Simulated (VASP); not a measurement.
# CuMo24S48 (a cell with a defect) in VASP: single point with PBE

Aim: the single point of CuMo24S48 (a cell with a defect) with PBE.

All numbers are computed with VASP 6.6.1; they aren't measurements. Logs are shortened: lines on timing, memory, paths and dates and some standing lists are left out, and cuts for length are marked.

## 1. The cell of the first run

The cell holds a defect, 73 atoms: a = 10.816 Å, b = 10.816 Å, c = 12.083 Å, α = 90.00°, β = 90.00°, γ = 120.00°.

## 2. Single point, PBE

The input, INCAR:

```
ALGO = Normal
EDIFF = 1E-6
ENCUT = 520
GGA = PE
GGA_COMPAT = F
ISIF = 2
ISMEAR = 0
LASPH = T
LCHARG = F
LREAL = Auto
LWAVE = F
NBANDS = 360
NCORE = 4
NELECT = 634.0
NELM = 120
PREC = Accurate
SIGMA = 0.01
```

The input, KPOINTS:

```
Automatic mesh
0
Gamma
  1 1 1
  0.25 0.25 0.25
```

The input, POSCAR:

```
CuMo24S48
1.0
    9.3669867457      5.4080324335      0.0000000000
   -9.3669868448      5.4080322619      0.0000000000
    0.0000000000      0.0000000000     12.0827026900
Mo S Cu
24 48 1
Direct
    0.0015681250      0.1677287974      0.2521580726
    0.1672262214     -0.0000014424      0.2521236765
    0.3340654382      0.3318963682      0.2532988283
   -0.0025959722      0.3298589184      0.7471555328
    0.1657090578      0.1653968535      0.7480587293
    0.3327759416      0.0004714176      0.7469396875
   -0.0012192083      0.6671216926      0.2531894050
    0.1667710209      0.4998899783      0.2544821790
    0.3341250972      0.8347302711      0.2545113479
   -0.0000291404      0.8320593953      0.7480953621
    0.1652600893      0.6651372256      0.7457132163
    0.3327058644      0.4976579953      0.7457033267
    0.5011589516      0.1670303482      0.2521659030
    0.6694100410      0.0025100719      0.2530540474
    0.8345908574      0.3346641521      0.2521300303
    0.4996538366      0.3323784075      0.7480679298
    0.6652615891      0.1646713488      0.7480688230
    0.8322471917     -0.0023234314      0.7480887483
    0.5015525465      0.6672462339      0.2544591124
    0.6668581256      0.5003169964      0.2520988388
    0.8338573573      0.8342318645      0.2521004262
    0.5000138841      0.8324590388      0.7457028644
    0.6680475404      0.6652243034      0.7469854549
    0.8329866496      0.4981268297      0.7480764294
   -0.0013649675      0.1641560633      0.6176415217
    0.1656798373     -0.0008312077      0.6175752360
    0.3327635472      0.3309061778      0.6172203163
   -0.0001973877      0.3329158424      0.3829980839
    0.1669988069      0.1660579048      0.3826860379
    0.3341383268      0.0015209957      0.3830050913
   -0.0014826220      0.1644473320      0.8781856307
    0.1663441845     -0.0005961405      0.8781420403
    0.3327317168      0.3327265168      0.8779047063
    0.0017873970      0.3348435135      0.1222184875
    0.1676169204      0.1664804279      0.1220051601
    0.3341749338     -0.0002992103      0.1222834911
   -0.0016051078      0.6651712922      0.6172355917
    0.1647258425      0.4971873871      0.6166453900
    0.3327177937      0.8331800346      0.6165877712
    0.0001065231      0.8341572004      0.3825705486
    0.1660801276      0.6671555246      0.3835853808
    0.3340999731      0.4992196850      0.3835887103
    0.0003110177      0.6651783137      0.8779474383
    0.1648138346      0.4972544439      0.8752590511
    0.3326656961      0.8332552803      0.8752812562
   -0.0000439052      0.8336033896      0.1220478817
    0.1661173547      0.6672637339      0.1249283160
    0.3341152184      0.4990438301      0.1249390599
    0.4998219052      0.1662669337      0.6175210142
    0.6669855079     -0.0005902099      0.6172298387
    0.8316847113      0.3311010804      0.6176286526
    0.5011987286      0.3332449165      0.3826564415
    0.6681941972      0.1682039855      0.3825729491
    0.8351249054      0.0012408506      0.3825650171
    0.4992203016      0.1658943472      0.8782326871
    0.6650124065     -0.0025305049      0.8779580111
    0.8319254580      0.3309424685      0.8781957336
    0.5004990758      0.3330049067      0.1220564290
    0.6683001300      0.1679502091      0.1220260135
    0.8348933429      0.0014199304      0.1220122241
    0.5007301305      0.6651891763      0.6166077755
    0.6667403042      0.4981818561      0.6175952461
    0.8338241330      0.8322611020      0.6175439665
    0.5020924015      0.8351655156      0.3835569650
    0.6684033965      0.6672054290      0.3829415270
    0.8330113126      0.5000947042      0.3826496730
    0.5007214124      0.6651027460      0.8752531612
    0.6669042887      0.4987680588      0.8781416624
    0.8334657322      0.8317001405      0.8782396387
    0.5019749029      0.8351746842      0.1249366043
    0.6665123031      0.6672108118      0.1222255352
    0.8333571163      0.5006418385      0.1219630840
    0.3335875590      0.6660448098      0.0001268403
```

Potentials or basis: VASP PAW PBE potentials, release 64 (Mo_sv, S, Cu).

Command:

```bash
$ cat potpaw_PBE.64/Mo_sv/POTCAR potpaw_PBE.64/S/POTCAR potpaw_PBE.64/Cu/POTCAR > POTCAR
$ mpirun -np 4 vasp_std > vasp.out
```

OUTCAR:

```text
EDIFF = 1E-6
   ENCUT = 520
   GGA = PE
   ISIF = 2
   ISMEAR = 0
   LASPH = T
   LREAL = Auto
   NELECT = 634.0
   NELM = 120
   PREC = Accurate

 ion  position               nearest neighbor table
   1  0.002  0.168  0.252-  60 2.39  29 2.39  35 2.39  54 2.39  28 2.39  34 2.39  14 3.11   8 3.11
                             3 3.11   2 3.12  21 3.12  15 3.13
   2  0.167  1.000  0.252-  35 2.39  29 2.39  46 2.39  40 2.39  36 2.39  30 2.39   3 3.11   9 3.11
                             7 3.12  21 3.12   1 3.12  13 3.13
   3  0.334  0.332  0.253-  48 2.38  52 2.38  29 2.38  58 2.39  35 2.40  42 2.40   2 3.11  13 3.11
                             1 3.11  20 3.12   8 3.14  19 3.14
   4  0.997  0.330  0.747-  44 2.38  25 2.38  51 2.38  31 2.39  57 2.39  38 2.40  17 3.11  18 3.11
                            24 3.12   5 3.12  11 3.14  12 3.14
   5  0.166  0.165  0.748-  32 2.39  26 2.39  31 2.39  25 2.39  33 2.39  27 2.39   6 3.11  12 3.11
                             4 3.12  10 3.12  18 3.12  16 3.13
   6  0.333  0.000  0.747-  45 2.38  26 2.38  49 2.38  32 2.39  55 2.40  39 2.40  16 3.11   5 3.11
                            17 3.11  10 3.12  22 3.14  11 3.14
   7  0.999  0.667  0.253-  47 2.38  40 2.38  66 2.38  46 2.39  72 2.39  41 2.40  20 3.11  21 3.11
                            15 3.11   2 3.12   8 3.14   9 3.14
   8  0.167  0.500  0.254-  28 2.38  41 2.39  42 2.39  34 2.40  47 2.40  48 2.40   1 3.11  15 3.11
                            19 3.14   9 3.14   7 3.14   3 3.14
   9  0.334  0.835  0.255-  30 2.38  64 2.39  41 2.39  36 2.39  70 2.40  47 2.40   2 3.11  13 3.11
[... 71 lines left out ...]
  65  0.668  0.667  0.383-  19 2.38  20 2.39  21 2.39
  66  0.833  0.500  0.383-   7 2.38  15 2.39  20 2.39
  67  0.501  0.665  0.875-  73 2.36  23 2.38  22 2.40  12 2.40
  68  0.667  0.499  0.878-  24 2.39  16 2.39  23 2.39
  69  0.833  0.832  0.878-  10 2.39  18 2.39  23 2.40
  70  0.502  0.835  0.125-  73 2.37  14 2.38   9 2.40  19 2.40
  71  0.667  0.667  0.122-  20 2.39  21 2.39  19 2.40
  72  0.833  0.501  0.122-  20 2.39  15 2.39   7 2.39
  73  0.334  0.666  0.000-  48 2.36  67 2.36  45 2.36  47 2.36  70 2.37  44 2.37

  LATTYP: Found a hexagonal cell.
 ALAT       =    10.8160646954
 C/A-ratio  =     1.1171071023

  Lattice vectors:

 A1 = (   9.3669867457,   5.4080324335,   0.0000000000)
 A2 = (  -9.3669868448,   5.4080322619,   0.0000000000)
 A3 = (   0.0000000000,   0.0000000000,  12.0827026900)

Analysis of symmetry for initial positions (statically):
=====================================================================
 Subroutine PRICEL returns:
 Original cell was already a primitive cell.

 Routine SETGRP: Setting up the symmetry group for a
 hexagonal supercell.

 Subroutine GETGRP returns: Found  1 space group operations
 (whereof  1 operations were pure point group operations)
 out of a pool of 24 trial point group operations.

The static configuration has the point symmetry C_1 .

Analysis of symmetry for dynamics (positions and initial velocities):
=====================================================================
 Subroutine PRICEL returns:
 Original cell was already a primitive cell.

 Routine SETGRP: Setting up the symmetry group for a
 hexagonal supercell.

 Subroutine GETGRP returns: Found  1 space group operations
 (whereof  1 operations were pure point group operations)
 out of a pool of 24 trial point group operations.

The dynamic configuration has the point symmetry C_1 .

 Subroutine INISYM returns: Found  1 space group operations
 (whereof  1 operations are pure point group operations),
 and found     1 'primitive' translations

----------------------------------------------------------------------------------------

                                     Primitive cell

[... 175 lines left out ...]

  Length of vectors
     0.106757917  0.106757917  0.082762940

  Shift w.r.t. Gamma in fractional coordinates (k-lattice)
     0.250000000  0.250000000  0.250000000

 Subroutine IBZKPT returns following result:
 ===========================================

 Found      6 irreducible k-points:

 Following reciprocal coordinates:
            Coordinates               Weight
  0.250000  0.250000  0.250000      2.000000
 -0.250000  0.500000  0.250000      2.000000
  0.500000  0.250000  0.250000      2.000000
 -0.250000 -0.250000  0.250000      2.000000
  0.250000  0.500000  0.250000      2.000000
  0.500000 -0.250000  0.250000      2.000000
   k-points           NKPTS =      6   k-points in BZ     NKDIM =      6   number of bands    NBANDS=    360
   number of dos      NEDOS =    301   number of ions     NIONS =     73
   total plane-waves  NPLWV = 576000
   dimension x,y,z NGX =    80 NGY =   80 NGZ =   90
   dimension x,y,z NGXF=   160 NGYF=  160 NGZF=  180
   ions per type =              24  48   1
   NGX,Y,Z   is equivalent  to a cutoff of  12.30, 12.30, 12.38 a.u.
   NGXF,Y,Z  is equivalent  to a cutoff of  24.59, 24.59, 24.77 a.u.
 SYSTEM =  unknown system
   PREC   = accura    normal or accurate (medium, high low for compatibility)
   ISTART =      0    job   : 0-new  1-cont  2-samecut
   ICHARG =      2    charge: 1-file 2-atom 10-const
   ISPIN  =      1    spin polarized calculation?
   LNONCOLLINEAR =      F non collinear calculations
   LSORBIT =      F    spin-orbit coupling
   LASPH  =      T    aspherical Exc in radial PAW
   ENCUT  =  520.0 eV  38.22 Ry    6.18 a.u.  20.11 20.11 22.47*2*pi/ulx,y,z
   NELM   =    120;   NELMIN=  2; NELMDL= -5     # of ELM steps
   EDIFF  = 0.1E-05   stopping-criterion for ELM
   LREAL  =      T    real-space projection
   EDIFFG = 0.1E-04   stopping-criterion for IOM
   NSW    =      0    number of steps for IOM
   IBRION =     -1    ionic relax: 0-MD 1-quasi-New 2-CG
   NFREE  =      0    steps in history (QN), initial steepest desc. (CG)
   ISIF   =      2    stress and relaxation
   ISYM   =      2    0-nonsym 1-usesym 2-fastsym
   POTIM  = 0.5000    time-step for ionic-motion
   TEBEG  =    0.0;   TEEND  =   0.0 temperature during run
   PSTRESS=    0.0 pullay stress
   NELECT =     634.0000    total number of electrons
   NUPDOWN=      -1.0000    fix difference up-down
   EMIN   =  10.00;   EMAX   =-10.00  energy-range for DOS
   EFERMI =   0.00;   METHOD = LEGACY
   ISMEAR =     0;   SIGMA  =   0.01  broadening in eV -4-tet -1-fermi 0-gaus
   EFERMI_NEDOS =   21; number of points for ismear=-14 and -15
   IALGO  =     38    algorithm
   IMIX   =      4    mixing-type and parameters
     AMIX     =   0.40;   BMIX     =  1.00
     AMIX_MAG =   1.60;   BMIX_MAG =  1.00
  volume/ion in A,a.u.               =      16.77       113.16
  Fermi-wavevector in a.u.,A,eV,Ry     =   1.314700  2.484424 23.516818  1.728437
  Thomas-Fermi vector in A             =   2.444935
   LORBIT       =      0    0 simple, 1 ext, 2 COOP (PROOUT), +10 PAW based schemes
   GGA     = PE    functional components
   LHFCALC =     F    Hartree Fock is set to
   AEXX    =    0.0000 exact exchange contribution
   IVDW    =     0    specifies the selected vdW correction
   LEPSILON=     F    determine dielectric tensor
   LRPA    =     F    only Hartree local field effects (RPA)
 non-spin polarized calculation
 Gauss-broadening in eV      SIGMA  =   0.01
  energy-cutoff  :      520.00
  volume of cell :     1224.15
 maximum number of plane-waves:     32974
   NGX = 41   NGY = 41   NGZ = 45

 number of electron     633.9999969 magnetization

 Free energy of the ion-electron system (eV)
  ---------------------------------------------------
  ext. energy  EPLUGINS =         0.00000000
  ---------------------------------------------------
  free energy    TOTEN  =      -533.93122631 eV

  energy without entropy =     -533.93122631  energy(sigma->0) =     -533.93122631

 E-fermi :   7.8887     XC(G=0): -11.1737

 val. band max:        7.7697967687   @ k =  -0.2500   0.5000   0.2500
 cond. band min:       9.2383990868   @ k =   0.2500   0.5000   0.2500
 fundamental gap:      1.4686023181
 Fermi energy:         7.8887297517

 k-point     1 :       0.2500    0.2500    0.2500
  band No.  band energies     occupation
      1     -53.2069      2.00000
      2     -53.2069      2.00000
      3     -53.1964      2.00000
      4     -53.1963      2.00000
      5     -53.1941      2.00000
      6     -53.1941      2.00000
[... 1981 lines left out ...]
    328       9.8777      0.00000
    329       9.8819      0.00000
 [bands above 329 left out]

------------------------ aborting loop because EDIFF is reached ----------------------------------------

  FORCE on cell =-STRESS in cart. coord.  units (eV):
  Direction    XX          YY          ZZ          XY          YZ          ZX
  --------------------------------------------------------------------------------------
  -------------------------------------------------------------------------------------
  Total       40.5089741     40.3023646     26.8952482     -0.0417756      0.0101419     -0.0033247
  in kB       53.0186364     52.7482233     35.2008269     -0.0546764      0.0132738     -0.0043515
  external PRESSURE =      46.9892289 kB  Pullay stress =       0.0000000 kB

 VOLUME and BASIS-vectors are now :
 -----------------------------------------------------------------------------
  energy-cutoff  :      520.00
  volume of cell :     1224.15
      direct lattice vectors                 reciprocal lattice vectors
     9.366986746  5.408032433  0.000000000     0.053378958  0.092455069  0.000000000
    -9.366986845  5.408032262  0.000000000    -0.053378959  0.092455068  0.000000000
     0.000000000  0.000000000 12.082702690     0.000000000  0.000000000  0.082762940

 POSITION                                       TOTAL-FORCE (eV/Angst)
 -----------------------------------------------------------------------------------
     -1.55642      0.91556      3.04675         0.008324     -0.041481     -0.007568
     -7.80057      6.31239      3.04634         0.009490     -0.026890      0.007561
      0.02032      3.60154      3.06053         0.015872     -0.008896     -0.018484
      6.25289      7.17788      9.02766        -0.004100      0.004356     -0.021073
      0.00292      1.79063      9.03857        -0.016258      0.021688     -0.004918
      3.11269      1.80221      9.02505        -0.014550      0.007799      0.015668
[... 65 lines left out ...]
      3.11654      7.21431      1.47364        -0.002711      0.009019      0.020287
     -3.11412      5.40604      0.00153        -0.006197     -0.000347     -0.000746
 -----------------------------------------------------------------------------------
    total drift:                                0.003612     -0.002086     -0.005441

  FREE ENERGIE OF THE ION-ELECTRON SYSTEM (eV)
  ---------------------------------------------------
  free  energy   TOTEN  =      -533.9312263082 eV

  energy  without entropy=     -533.9312263082  energy(sigma->0) =     -533.93122631
```

Wall time 57 min (4 MPI ranks of Intel Xeon Platinum 8259CL at 2.50GHz (Skylake/Cascade Lake), shared host); peak memory 0.66 GiB.

Results:

| Property | Result |
| --- | --- |
| Free energy | -533.9312 eV |
| Largest force | 0.043 eV/Å |

Forces on the atoms (eV/Å):
```
Mo   0.008 -0.041 -0.008
Mo   0.009 -0.027  0.008
Mo   0.016 -0.009 -0.018
Mo  -0.004  0.004 -0.021
Mo  -0.016  0.022 -0.005
Mo  -0.015  0.008  0.016
Mo  -0.002 -0.004 -0.007
Mo   0.009 -0.028  0.007
Mo   0.011 -0.018  0.004
Mo  -0.007  0.024 -0.006
Mo  -0.009  0.015 -0.007
Mo  -0.011  0.017 -0.006
Mo   0.017 -0.025  0.001
Mo   0.005 -0.004  0.018
Mo   0.009 -0.039 -0.005
Mo  -0.012  0.023 -0.005
Mo   0.001  0.034  0.003
Mo  -0.014  0.038  0.001
Mo   0.010 -0.014  0.007
Mo   0.006 -0.021  0.007
Mo   0.000 -0.018  0.005
Mo  -0.006  0.027 -0.004
Mo   0.003  0.006  0.010
Mo  -0.004  0.017 -0.002
S    0.004 -0.003  0.021
S    0.003 -0.002  0.014
S    0.002 -0.011  0.016
S    0.001  0.016 -0.020
S   -0.002  0.009 -0.014
S   -0.005  0.005 -0.019
S    0.003 -0.009 -0.017
S   -0.003 -0.009 -0.017
S   -0.001 -0.004 -0.015
S   -0.005  0.007  0.024
S   -0.001  0.007  0.023
S    0.000  0.003  0.018
S    0.004 -0.004  0.018
S    0.005 -0.004  0.023
S    0.006 -0.009  0.019
S   -0.004  0.004 -0.014
S   -0.001  0.010 -0.019
S   -0.006  0.004 -0.016
S    0.003 -0.006 -0.018
S    0.003 -0.001  0.004
S    0.002 -0.004 -0.024
S   -0.011  0.007  0.016
S   -0.002  0.005  0.015
S   -0.003  0.002  0.025
S   -0.001 -0.005  0.017
S    0.001 -0.008  0.020
S   -0.002 -0.002  0.021
S   -0.003  0.002 -0.014
S   -0.005  0.005 -0.020
S    0.001  0.002 -0.021
S    0.002 -0.007 -0.027
S    0.002 -0.004 -0.021
S    0.007 -0.007 -0.014
S    0.002  0.006  0.019
S    0.001  0.009  0.016
S   -0.006  0.010  0.017
S    0.000 -0.006  0.018
S    0.004 -0.002  0.015
S    0.003 -0.007  0.017
S   -0.003  0.004 -0.024
S   -0.002  0.006 -0.019
S   -0.006  0.005 -0.017
S    0.003  0.002 -0.017
S    0.010 -0.006 -0.016
S    0.005 -0.009 -0.021
S    0.004  0.000 -0.004
S   -0.003  0.004  0.020
S   -0.003  0.009  0.020
Cu  -0.006  0.000 -0.001
```

Caveat: the cell carries a net charge on a neutralising background, which shifts energy and pressure; the cell is charged against a uniform background, so pressure and absolute levels hang on convention.
